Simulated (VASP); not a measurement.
# Ta3Sb (Pm-3n) in VASP: a series of runs

Runs on Ta3Sb. Level: PBEsol. Tasks: single point.

Program: VASP 6.6.1. These are calculated values, not measurements. Logs are shortened: lines on timing, memory, paths and dates and some standing lists are left out, and cuts for length are marked.

## (1) The cell of the first run

The structure is cubic, space group Pm-3n (No. 223). The conventional cell has a = 5.132 Å, b = 5.132 Å, c = 5.132 Å, α = 90.00°, β = 90.00°, γ = 90.00°. Ta (site symmetry -4m2) has 10 Ta at 2.57 to 3.14 Å and 4 Sb at 2.87 Å within 3.4 Å. Sb (site symmetry m-3) has 12 Ta at 2.87 Å within 3.8 Å.

## (2) Single point, PBEsol (volume scaled by 0.94)

Contents of INCAR:

```
  ALGO = Fast
  EDIFF = 1E-6
  ENCUT = 520
  GGA = PS
  ISIF = 2
  ISMEAR = 0
  LASPH = T
  LCHARG = F
  LREAL = F
  LWAVE = F
  NBANDS = 48
  NELM = 100
  PREC = Accurate
  SIGMA = 0.1
```

Contents of KPOINTS:

```
k-points
0
Gamma
  8 8 8
```

Contents of POSCAR:

```
Ta3Sb
1.0
    5.1322316802      0.0000000000      0.0000000000
    0.0000000000      5.1322316802      0.0000000000
    0.0000000000      0.0000000000      5.1322316802
Ta Sb
6 2
Direct
    0.2500000000      0.0000000000      0.5000000000
    0.5000000000      0.7500000000      0.0000000000
    0.7500000000      0.0000000000      0.5000000000
    0.5000000000      0.2500000000      0.0000000000
    0.0000000000      0.5000000000      0.7500000000
    0.0000000000      0.5000000000      0.2500000000
    0.0000000000      0.0000000000      0.0000000000
    0.5000000000      0.5000000000      0.5000000000
```

Potentials or basis: VASP PAW PBE potentials, release 64 (Ta_pv, Sb).

Command:

```bash
$ cat potpaw_PBE.64/Ta_pv/POTCAR potpaw_PBE.64/Sb/POTCAR > POTCAR
$ mpirun -np 1 vasp_std > vasp.out
```

OUTCAR:

```text
EDIFF = 1E-6
   ENCUT = 520
   GGA = PS
   ISIF = 2
   ISMEAR = 0
   LASPH = T
   LREAL = F
   NELM = 100
   PREC = Accurate

 ion  position               nearest neighbor table
   1  0.250  0.000  0.500-   3 2.57   3 2.57   8 2.87   7 2.87   8 2.87   7 2.87   4 3.14   2 3.14
                             4 3.14   5 3.14   5 3.14   6 3.14   6 3.14   2 3.14
   2  0.500  0.750  0.000-   4 2.57   4 2.57   8 2.87   8 2.87   7 2.87   7 2.87   1 3.14   1 3.14
                             3 3.14   5 3.14   6 3.14   5 3.14   6 3.14   3 3.14
   3  0.750  0.000  0.500-   1 2.57   1 2.57   8 2.87   7 2.87   8 2.87   7 2.87   4 3.14   2 3.14
                             4 3.14   5 3.14   5 3.14   6 3.14   6 3.14   2 3.14
   4  0.500  0.250  0.000-   2 2.57   2 2.57   8 2.87   8 2.87   7 2.87   7 2.87   3 3.14   1 3.14
                             3 3.14   5 3.14   6 3.14   5 3.14   6 3.14   1 3.14
   5  0.000  0.500  0.750-   6 2.57   6 2.57   8 2.87   7 2.87   7 2.87   8 2.87   3 3.14   4 3.14
                             1 3.14   3 3.14   1 3.14   2 3.14   4 3.14   2 3.14
   6  0.000  0.500  0.250-   5 2.57   5 2.57   8 2.87   7 2.87   7 2.87   8 2.87   3 3.14   4 3.14
                             1 3.14   3 3.14   1 3.14   2 3.14   4 3.14   2 3.14
   7  0.000  0.000  0.000-   1 2.87   2 2.87   3 2.87   4 2.87   5 2.87   6 2.87   1 2.87   3 2.87
                             5 2.87   6 2.87   2 2.87   4 2.87
   8  0.500  0.500  0.500-   1 2.87   2 2.87   3 2.87   4 2.87   5 2.87   6 2.87   2 2.87   4 2.87
                             1 2.87   3 2.87   5 2.87   6 2.87

  LATTYP: Found a simple cubic cell.
 ALAT       =     5.1322316802

  Lattice vectors:

 A1 = (   5.1322316802,   0.0000000000,   0.0000000000)
 A2 = (   0.0000000000,   5.1322316802,   0.0000000000)
 A3 = (   0.0000000000,   0.0000000000,   5.1322316802)

Analysis of symmetry for initial positions (statically):
=====================================================================
 Subroutine PRICEL returns:
 Original cell was already a primitive cell.

 Routine SETGRP: Setting up the symmetry group for a
 simple cubic supercell.

 Subroutine GETGRP returns: Found 48 space group operations
 (whereof 24 operations were pure point group operations)
 out of a pool of 48 trial point group operations.

The static configuration has the point symmetry T_h .
 The point group associated with its full space group is O_h .

Analysis of symmetry for dynamics (positions and initial velocities):
=====================================================================
 Subroutine PRICEL returns:
 Original cell was already a primitive cell.

 Routine SETGRP: Setting up the symmetry group for a
 simple cubic supercell.

 Subroutine GETGRP returns: Found 48 space group operations
 (whereof 24 operations were pure point group operations)
 out of a pool of 48 trial point group operations.

The dynamic configuration has the point symmetry T_h .
 The point group associated with its full space group is O_h .

 Subroutine INISYM returns: Found 48 space group operations
 (whereof 24 operations are pure point group operations),
 and found     1 'primitive' translations

----------------------------------------------------------------------------------------

                                     Primitive cell

  volume of cell :     135.1820

  direct lattice vectors                    reciprocal lattice vectors
     5.132231680  0.000000000  0.000000000     0.194847010  0.000000000  0.000000000
     0.000000000  5.132231680  0.000000000     0.000000000  0.194847010  0.000000000
     0.000000000  0.000000000  5.132231680     0.000000000  0.000000000  0.194847010

  length of vectors
     5.132231680  5.132231680  5.132231680     0.194847010  0.194847010  0.194847010

  position of ions in fractional coordinates (direct lattice)
     0.250000000  0.000000000  0.500000000
     0.500000000  0.750000000  0.000000000
     0.750000000  0.000000000  0.500000000
     0.500000000  0.250000000  0.000000000
     0.000000000  0.500000000  0.750000000
     0.000000000  0.500000000  0.250000000
     0.000000000  0.000000000  0.000000000
     0.500000000  0.500000000  0.500000000

  ion indices of the primitive-cell ions
   primitive index   ion index
                 1           1
                 2           2
                 3           3
                 4           4
                 5           5
                 6           6
                 7           7
                 8           8

----------------------------------------------------------------------------------------

 KPOINTS: k-points

Automatic generation of k-mesh.
 Grid dimensions read from file:
 generate k-points for:    8    8    8

 Generating k-lattice:

  Cartesian coordinates                     Fractional coordinates (reciprocal lattice)
     0.024355876  0.000000000  0.000000000     0.125000000  0.000000000  0.000000000
     0.000000000  0.024355876  0.000000000     0.000000000  0.125000000  0.000000000
     0.000000000  0.000000000  0.024355876     0.000000000  0.000000000  0.125000000

  Length of vectors
     0.024355876  0.024355876  0.024355876

  Shift w.r.t. Gamma in fractional coordinates (k-lattice)
     0.000000000  0.000000000  0.000000000

 Subroutine IBZKPT returns following result:
 ===========================================

 Found     35 irreducible k-points:

 Following reciprocal coordinates:
            Coordinates               Weight
  0.000000  0.000000  0.000000      1.000000
  0.125000  0.000000  0.000000      6.000000
  0.250000  0.000000  0.000000      6.000000
  0.375000  0.000000  0.000000      6.000000
  0.500000  0.000000  0.000000      3.000000
  0.125000  0.125000  0.000000     12.000000
[... 16 lines left out ...]
  0.375000  0.375000  0.125000     24.000000
  0.500000  0.375000  0.125000     24.000000
 [... further k-points ...]
   k-points           NKPTS =     35   k-points in BZ     NKDIM =     35   number of bands    NBANDS=     48
   number of dos      NEDOS =    301   number of ions     NIONS =      8
   total plane-waves  NPLWV =  64000
   dimension x,y,z NGX =    40 NGY =   40 NGZ =   40
   dimension x,y,z NGXF=    80 NGYF=   80 NGZF=   80
   ions per type =               6   2
   NGX,Y,Z   is equivalent  to a cutoff of  12.96, 12.96, 12.96 a.u.
   NGXF,Y,Z  is equivalent  to a cutoff of  25.91, 25.91, 25.91 a.u.
 SYSTEM =  unknown system
   PREC   = accura    normal or accurate (medium, high low for compatibility)
   ISTART =      0    job   : 0-new  1-cont  2-samecut
   ICHARG =      2    charge: 1-file 2-atom 10-const
   ISPIN  =      1    spin polarized calculation?
   LNONCOLLINEAR =      F non collinear calculations
   LSORBIT =      F    spin-orbit coupling
   LASPH  =      T    aspherical Exc in radial PAW
   ENCUT  =  520.0 eV  38.22 Ry    6.18 a.u.   9.54  9.54  9.54*2*pi/ulx,y,z
   NELM   =    100;   NELMIN=  2; NELMDL= -5     # of ELM steps
   EDIFF  = 0.1E-05   stopping-criterion for ELM
   LREAL  =      F    real-space projection
   EDIFFG = 0.1E-04   stopping-criterion for IOM
   NSW    =      0    number of steps for IOM
   IBRION =     -1    ionic relax: 0-MD 1-quasi-New 2-CG
   NFREE  =      0    steps in history (QN), initial steepest desc. (CG)
   ISIF   =      2    stress and relaxation
   ISYM   =      2    0-nonsym 1-usesym 2-fastsym
   POTIM  = 0.5000    time-step for ionic-motion
   TEBEG  =    0.0;   TEEND  =   0.0 temperature during run
   PSTRESS=    0.0 pullay stress
   NELECT =      76.0000    total number of electrons
   NUPDOWN=      -1.0000    fix difference up-down
   EMIN   =  10.00;   EMAX   =-10.00  energy-range for DOS
   EFERMI =   0.00;   METHOD = LEGACY
   ISMEAR =     0;   SIGMA  =   0.10  broadening in eV -4-tet -1-fermi 0-gaus
   EFERMI_NEDOS =   21; number of points for ismear=-14 and -15
   IALGO  =     68    algorithm
   IMIX   =      4    mixing-type and parameters
     AMIX     =   0.40;   BMIX     =  1.00
     AMIX_MAG =   1.60;   BMIX_MAG =  1.00
  volume/ion in A,a.u.               =      16.90       114.03
  Fermi-wavevector in a.u.,A,eV,Ry     =   1.351159  2.553320 24.839211  1.825631
  Thomas-Fermi vector in A             =   2.478604
   LORBIT       =      0    0 simple, 1 ext, 2 COOP (PROOUT), +10 PAW based schemes
   GGA     = PS    functional components
   LHFCALC =     F    Hartree Fock is set to
   AEXX    =    0.0000 exact exchange contribution
   IVDW    =     0    specifies the selected vdW correction
   LEPSILON=     F    determine dielectric tensor
   LRPA    =     F    only Hartree local field effects (RPA)
 non-spin polarized calculation
 RMM-DIIS sequential band-by-band and
 Gauss-broadening in eV      SIGMA  =   0.10
  energy-cutoff  :      520.00
  volume of cell :      135.18
 maximum number of plane-waves:      3743
 NGX is ok and might be reduce to    40
   NGX = 19   NGY = 19   NGZ = 19

 number of electron      76.0000013 magnetization

 Free energy of the ion-electron system (eV)
  ---------------------------------------------------
  ext. energy  EPLUGINS =         0.00000000
  ---------------------------------------------------
  free energy    TOTEN  =       -85.20984860 eV

  energy without entropy =      -85.19325832  energy(sigma->0) =      -85.20155346

 E-fermi :   8.4770     XC(G=0): -12.9021

 val. band max:        8.4723395967   @ k =   0.5000   0.5000   0.0000
 cond. band min:       8.4890303039   @ k =   0.3750   0.3750   0.1250
 fundamental gap:      0.0166907072
 Fermi energy:         8.4769904749

 k-point     1 :       0.0000    0.0000    0.0000
  band No.  band energies     occupation
      1     -26.4280      2.00000
      2     -26.4280      2.00000
      3     -26.2681      2.00000
      4     -25.6809      2.00000
      5     -25.6809      2.00000
      6     -25.6809      2.00000
[... 40 lines left out ...]
     47      13.1901      0.00000
     48      13.3814      0.00000
[... 1171 lines left out ...]
     47      11.7118      0.00000
     48      12.2348      0.00000

 [... further k-points ...]

------------------------ aborting loop because EDIFF is reached ----------------------------------------

  FORCE on cell =-STRESS in cart. coord.  units (eV):
  Direction    XX          YY          ZZ          XY          YZ          ZX
  --------------------------------------------------------------------------------------
  -------------------------------------------------------------------------------------
  Total       12.5597416     12.5597416     12.5597416     -0.0000000      0.0000000      0.0000000
  in kB      148.8581193    148.8581193    148.8581193     -0.0000000      0.0000000      0.0000000
  external PRESSURE =     148.8581193 kB  Pullay stress =       0.0000000 kB

 VOLUME and BASIS-vectors are now :
 -----------------------------------------------------------------------------
  energy-cutoff  :      520.00
  volume of cell :      135.18
      direct lattice vectors                 reciprocal lattice vectors
     5.132231680  0.000000000  0.000000000     0.194847010  0.000000000  0.000000000
     0.000000000  5.132231680  0.000000000     0.000000000  0.194847010  0.000000000
     0.000000000  0.000000000  5.132231680     0.000000000  0.000000000  0.194847010

 POSITION                                       TOTAL-FORCE (eV/Angst)
 -----------------------------------------------------------------------------------
      1.28306      0.00000      2.56612        -0.000000     -0.000000     -0.000000
      2.56612      3.84917      0.00000         0.000000      0.000000     -0.000000
      3.84917      0.00000      2.56612         0.000000      0.000000      0.000000
      2.56612      1.28306      0.00000        -0.000000     -0.000000      0.000000
      0.00000      2.56612      3.84917        -0.000000      0.000000      0.000000
      0.00000      2.56612      1.28306         0.000000     -0.000000     -0.000000
      0.00000      0.00000      0.00000         0.000000      0.000000     -0.000000
      2.56612      2.56612      2.56612         0.000000      0.000000     -0.000000
 -----------------------------------------------------------------------------------
    total drift:                               -0.000000     -0.000000      0.000000

  FREE ENERGIE OF THE ION-ELECTRON SYSTEM (eV)
  ---------------------------------------------------
  free  energy   TOTEN  =       -85.2098485989 eV

  energy  without entropy=      -85.1932583198  energy(sigma->0) =      -85.20155346
```

It took 1.8 min on 1 thread of Intel Xeon 6975P-C (Granite Rapids), shared host; peak memory 0.35 GiB.

Results:

- Free energy: -85.2098 eV
- Pressure: 14.9 GPa
- Band gap on the k mesh: zero (band 38 reaches 8.83 eV, above the bottom of band 39 at 8.32 eV)

Caveat: the cell differs from its parent crystal (volume scaled by 0.94); the PAW data sets were made with another functional, which shifts forces and pressure a little; spin-orbit coupling is left out, which moves the levels of the heavy elements.

## (3) Single point, PBEsol (volume scaled by 0.97)

Contents of INCAR:

```
PREC = Accurate
ENCUT = 520
EDIFF = 1E-7
ISMEAR = 0
SIGMA = 0.1
LREAL = F
LASPH = T
NELM = 80
ALGO = Fast
ISIF = 2
LWAVE = F
LCHARG = T
GGA = PS
LELF = T
LVHAR = T
NBANDS = 48
```

Contents of KPOINTS:

```
regular mesh
0
Gamma
  8 8 8
```

Edit POSCAR of step 2 so:

```diff
@@ -2,5 +2,5 @@
 1.0
-    5.1322316802      0.0000000000      0.0000000000
-    0.0000000000      5.1322316802      0.0000000000
-    0.0000000000      0.0000000000      5.1322316802
+    5.1862591418      0.0000000000      0.0000000000
+    0.0000000000      5.1862591418      0.0000000000
+    0.0000000000      0.0000000000      5.1862591418
 Ta Sb
```

Potentials or basis: VASP PAW PBE potentials, release 64 (Ta_pv, Sb).

Command:

```bash
$ cat potpaw_PBE.64/Ta_pv/POTCAR potpaw_PBE.64/Sb/POTCAR > POTCAR
$ mpirun -np 1 vasp_std > vasp.out
```

Run time: 2.2 min. Hardware: 1 thread of Intel Xeon 6975P-C (Granite Rapids), shared host; peak memory 0.35 GiB.

The run converged. Its results:

```
Free energy            : -85.5040 eV
Pressure               : 7.1 GPa
Band gap on the k mesh : zero (band 38 reaches 8.52 eV, above the bottom of band 39 at 7.98 eV)
```

Levels at points of the mesh, in eV from the Fermi level:
| k point | band 34 | band 35 | band 36 | band 37 | band 38 | band 39 | band 40 | band 41 | band 42 | band 43 |
| --- | --- | --- | --- | --- | --- | --- | --- | --- | --- | --- |
| (0.00, 0.00, 0.00) | -1.07 | -1.07 | -1.07 | -0.27 | -0.27 | 0.38 | 2.85 | 2.85 | 2.85 | 2.96 |
| (0.50, 0.00, 0.00) | -1.65 | -1.33 | -1.33 | -1.02 | -1.02 | 1.58 | 1.58 | 2.45 | 2.45 | 2.80 |
| (0.50, 0.50, 0.00) | -0.31 | -0.31 | 0.03 | 0.03 | 0.37 | 0.48 | 0.48 | 0.55 | 0.63 | 1.41 |
| (0.50, 0.50, 0.50) | -0.28 | -0.28 | -0.28 | -0.17 | -0.17 | -0.17 | -0.17 | -0.17 | -0.17 | 2.98 |

Caveat: the cell differs from its parent crystal (volume scaled by 0.97); the PAW data sets were made with another functional, which shifts forces and pressure a little; spin-orbit coupling is left out, which moves the levels of the heavy elements.

## (4) Single point, PBEsol

This run uses another cell than the first one, of 17.98 Å³/atom, 1.064 times its volume.

Contents of INCAR:

```
SYSTEM = Ta3Sb
PREC = Accurate
ENCUT = 520
EDIFF = 1E-7
ISMEAR = 0
SIGMA = 0.1
LREAL = .FALSE.
LASPH = .TRUE.
NELM = 60
ALGO = Fast
ISIF = 2
LWAVE = .FALSE.
LCHARG = .TRUE.
GGA = PS
LELF = .TRUE.
LVHAR = .TRUE.
NBANDS = 48
```

Contents of KPOINTS:

```
regular mesh
0
G
  8 8 8
  0 0 0
```

Edit POSCAR of step 3 so:

```diff
@@ -2,5 +2,5 @@
 1.0
-    5.1862591418      0.0000000000      0.0000000000
-    0.0000000000      5.1862591418      0.0000000000
-    0.0000000000      0.0000000000      5.1862591418
+    5.2391838088      0.0000000000      0.0000000000
+    0.0000000000      5.2391838088      0.0000000000
+    0.0000000000      0.0000000000      5.2391838088
 Ta Sb
```

Command:

```bash
$ cat potpaw_PBE.64/Ta_pv/POTCAR potpaw_PBE.64/Sb/POTCAR > POTCAR
$ mpirun -np 1 vasp_std > vasp.out
```

Wall time 2.4 min (1 thread of Intel Xeon 6975P-C (Granite Rapids), shared host); peak memory 0.35 GiB.

The run converged. Its results:

```yaml
Free_energy: -85.6037 eV
Pressure: 0.4 GPa
Band_gap_on_the_k_mesh: zero (band 38 reaches 8.22 eV, above the bottom of band 39 at 7.66 eV)
```

Levels at points of the mesh, in eV from the Fermi level:
| k point | band 34 | band 35 | band 36 | band 37 | band 38 | band 39 | band 40 | band 41 | band 42 | band 43 |
| --- | --- | --- | --- | --- | --- | --- | --- | --- | --- | --- |
| (0.00, 0.00, 0.00) | -1.04 | -1.04 | -1.04 | -0.27 | -0.27 | 0.24 | 2.76 | 2.76 | 2.76 | 2.82 |
| (0.50, 0.00, 0.00) | -1.58 | -1.27 | -1.27 | -1.03 | -1.03 | 1.50 | 1.50 | 2.38 | 2.38 | 2.65 |
| (0.50, 0.50, 0.00) | -0.31 | -0.31 | 0.07 | 0.07 | 0.38 | 0.44 | 0.44 | 0.55 | 0.63 | 1.35 |
| (0.50, 0.50, 0.50) | -0.25 | -0.25 | -0.25 | -0.18 | -0.18 | -0.18 | -0.18 | -0.18 | -0.18 | 2.87 |

Caveat: the PAW data sets were made with another functional, which shifts forces and pressure a little; spin-orbit coupling is left out, which moves the levels of the heavy elements.

## (5) Single point, PBEsol

This run uses another cell than the first one, of 18.24 Å³/atom, 1.080 times its volume.

Contents of INCAR:

```
PREC     = Accurate       # precision mode
ENCUT    = 520            # plane-wave cutoff, eV
EDIFF    = 1E-7           # SCF threshold, eV
ISMEAR   = 0              # smearing method
SIGMA    = 0.1            # smearing width, eV
LREAL    = False          # projectors in reciprocal space
LASPH    = True           # aspherical terms in the spheres
NELM     = 100            # most SCF steps
ALGO     = Fast           # electronic algorithm
ISIF     = 2              # what is computed and relaxed
LWAVE    = False          # write WAVECAR
LCHARG   = True           # write CHGCAR
GGA      = PS             # functional
LELF     = True           # ELF
LVHAR    = True         
NBANDS   = 48             # bands
```

Contents of KPOINTS:

```
regular mesh
0
Gamma
  8 8 8
```

Edit POSCAR of step 4 so:

```diff
@@ -2,5 +2,5 @@
 1.0
-    5.2391838088      0.0000000000      0.0000000000
-    0.0000000000      5.2391838088      0.0000000000
-    0.0000000000      0.0000000000      5.2391838088
+    5.2650000000      0.0000000000      0.0000000000
+    0.0000000000      5.2650000000      0.0000000000
+    0.0000000000      0.0000000000      5.2650000000
 Ta Sb
```

Command:

```bash
$ cat potpaw_PBE.64/Ta_pv/POTCAR potpaw_PBE.64/Sb/POTCAR > POTCAR
$ mpirun -np 1 vasp_std > vasp.out
```

Wall time 2.4 min (1 thread of Intel Xeon 6975P-C (Granite Rapids), shared host); peak memory 0.36 GiB.

Results (log left out):

```yaml
Free_energy: -85.5901 eV
Pressure: -2.5 GPa
Band_gap_on_the_k_mesh: zero (band 38 reaches 8.07 eV, above the bottom of band 39 at 7.50 eV)
```

Levels at points of the mesh, in eV from the Fermi level:
| k point | band 36 | band 37 | band 38 | band 39 | band 40 | band 41 |
| --- | --- | --- | --- | --- | --- | --- |
| (0.00, 0.00, 0.00) | -1.02 | -0.27 | -0.27 | 0.17 | 2.72 | 2.72 |
| (0.50, 0.00, 0.00) | -1.24 | -1.04 | -1.04 | 1.46 | 1.46 | 2.35 |
| (0.50, 0.50, 0.00) | 0.08 | 0.08 | 0.38 | 0.43 | 0.43 | 0.55 |
| (0.50, 0.50, 0.50) | -0.24 | -0.19 | -0.19 | -0.19 | -0.19 | -0.19 |

Caveat: the PAW data sets were made with another functional, which shifts forces and pressure a little; spin-orbit coupling is left out, which moves the levels of the heavy elements.

## (6) The runs side by side

```csv
cell,further INCAR settings,gap on the mesh (eV),pressure (GPa)
"a = 5.132 Å, 8 atoms",ALGO = Fast; EDIFF = 1e-06; NBANDS = 48,none,14.9
"a = 5.186 Å, 8 atoms",ALGO = Fast; EDIFF = 1e-07; NBANDS = 48,none,7.1
"a = 5.239 Å, 8 atoms",ALGO = Fast; EDIFF = 1e-07; NBANDS = 48,none,0.4
"a = 5.265 Å, 8 atoms",ALGO = Fast; EDIFF = 1e-07; NBANDS = 48,none,-2.5
```

Alike in all rows: task single point; level PBEsol; potentials or basis VASP PAW PBE potentials, release 64 (Ta_pv, Sb); no spin polarisation; k mesh 8 × 8 × 8; cutoff (eV) 520; smearing gaussian 0.1 eV.

Caveats: the PAW data sets were made with another functional, which shifts forces and pressure a little; spin-orbit coupling is left out, which moves the levels of the heavy elements.

Absolute energies hang on the potentials; compare differences alone.
